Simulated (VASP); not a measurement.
Input of a VASP 6.6.1 run:

INCAR

```
SYSTEM = InAu4
  PREC = Accurate
  ENCUT = 520
  EDIFF = 1E-6
  ISMEAR = -1
  SIGMA = 0.1
  LREAL = Auto
  LASPH = .TRUE.
  NELM = 100
  ALGO = Fast
  ISIF = 2
  LWAVE = .FALSE.
  LCHARG = .TRUE.
  GGA = PE
  LELF = .TRUE.
  LVHAR = .TRUE.
  NBANDS = 98
```

KPOINTS

```
regular mesh
0
G
  3 2 3
  0 0 0
```

Contents of POSCAR:

```
InAu4
1.0
    5.8804170000      0.0000000000      0.0000000000
    0.0000000000      9.5185740000      0.0000000000
    0.0000000000      0.0000000000      5.1824680000
Au In
12 3
Direct
   -0.0792435298      0.1846042275      0.7364477697
    0.4815842142      0.1050247653      0.4588977684
    0.1552262365     -0.0703165201      0.7355476194
    0.6144838028     -0.0088439718      0.9550544258
    0.8000670701      0.3014637487      0.2471640925
    0.3712607456      0.2441606274     -0.0377995580
    0.0078416208      0.6512136167      0.5472348310
    0.5775850590      0.5599458490      0.2765176746
    0.1442572865      0.5070385543      1.0117637002
    0.7030214014      0.4471248529      0.7695321997
    0.8834883649      0.7574679779      0.0595283946
    0.3421667205      0.8150907899      0.2591053143
    0.0239149707      0.0426373740      0.2443966851
    0.2345136408      0.3773345671      0.4897737912
    0.4882073839      0.7105566443      0.7507594837
```

Potentials or basis: VASP PAW PBE potentials, release 64 (Au, In_d).

Command:

```console
$ cat potpaw_PBE.64/Au/POTCAR potpaw_PBE.64/In_d/POTCAR > POTCAR
$ mpirun -np 1 vasp_std > vasp.out
```

(1) What does it give for the pressure?

(2) Estimate the largest force.

Results:

(1) 1.3 GPa.

(2) 0.152 eV/Å.

Caveat: the k mesh is coarse (spacing up to 0.40 Å⁻¹), so the values aren't converged.

Time and hardware: the PBE single point behind this (15 atoms in its input) took 5.3 min of wall time on one MPI rank of Intel Xeon 6975P-C (Granite Rapids). The host was shared, so the time is rough.
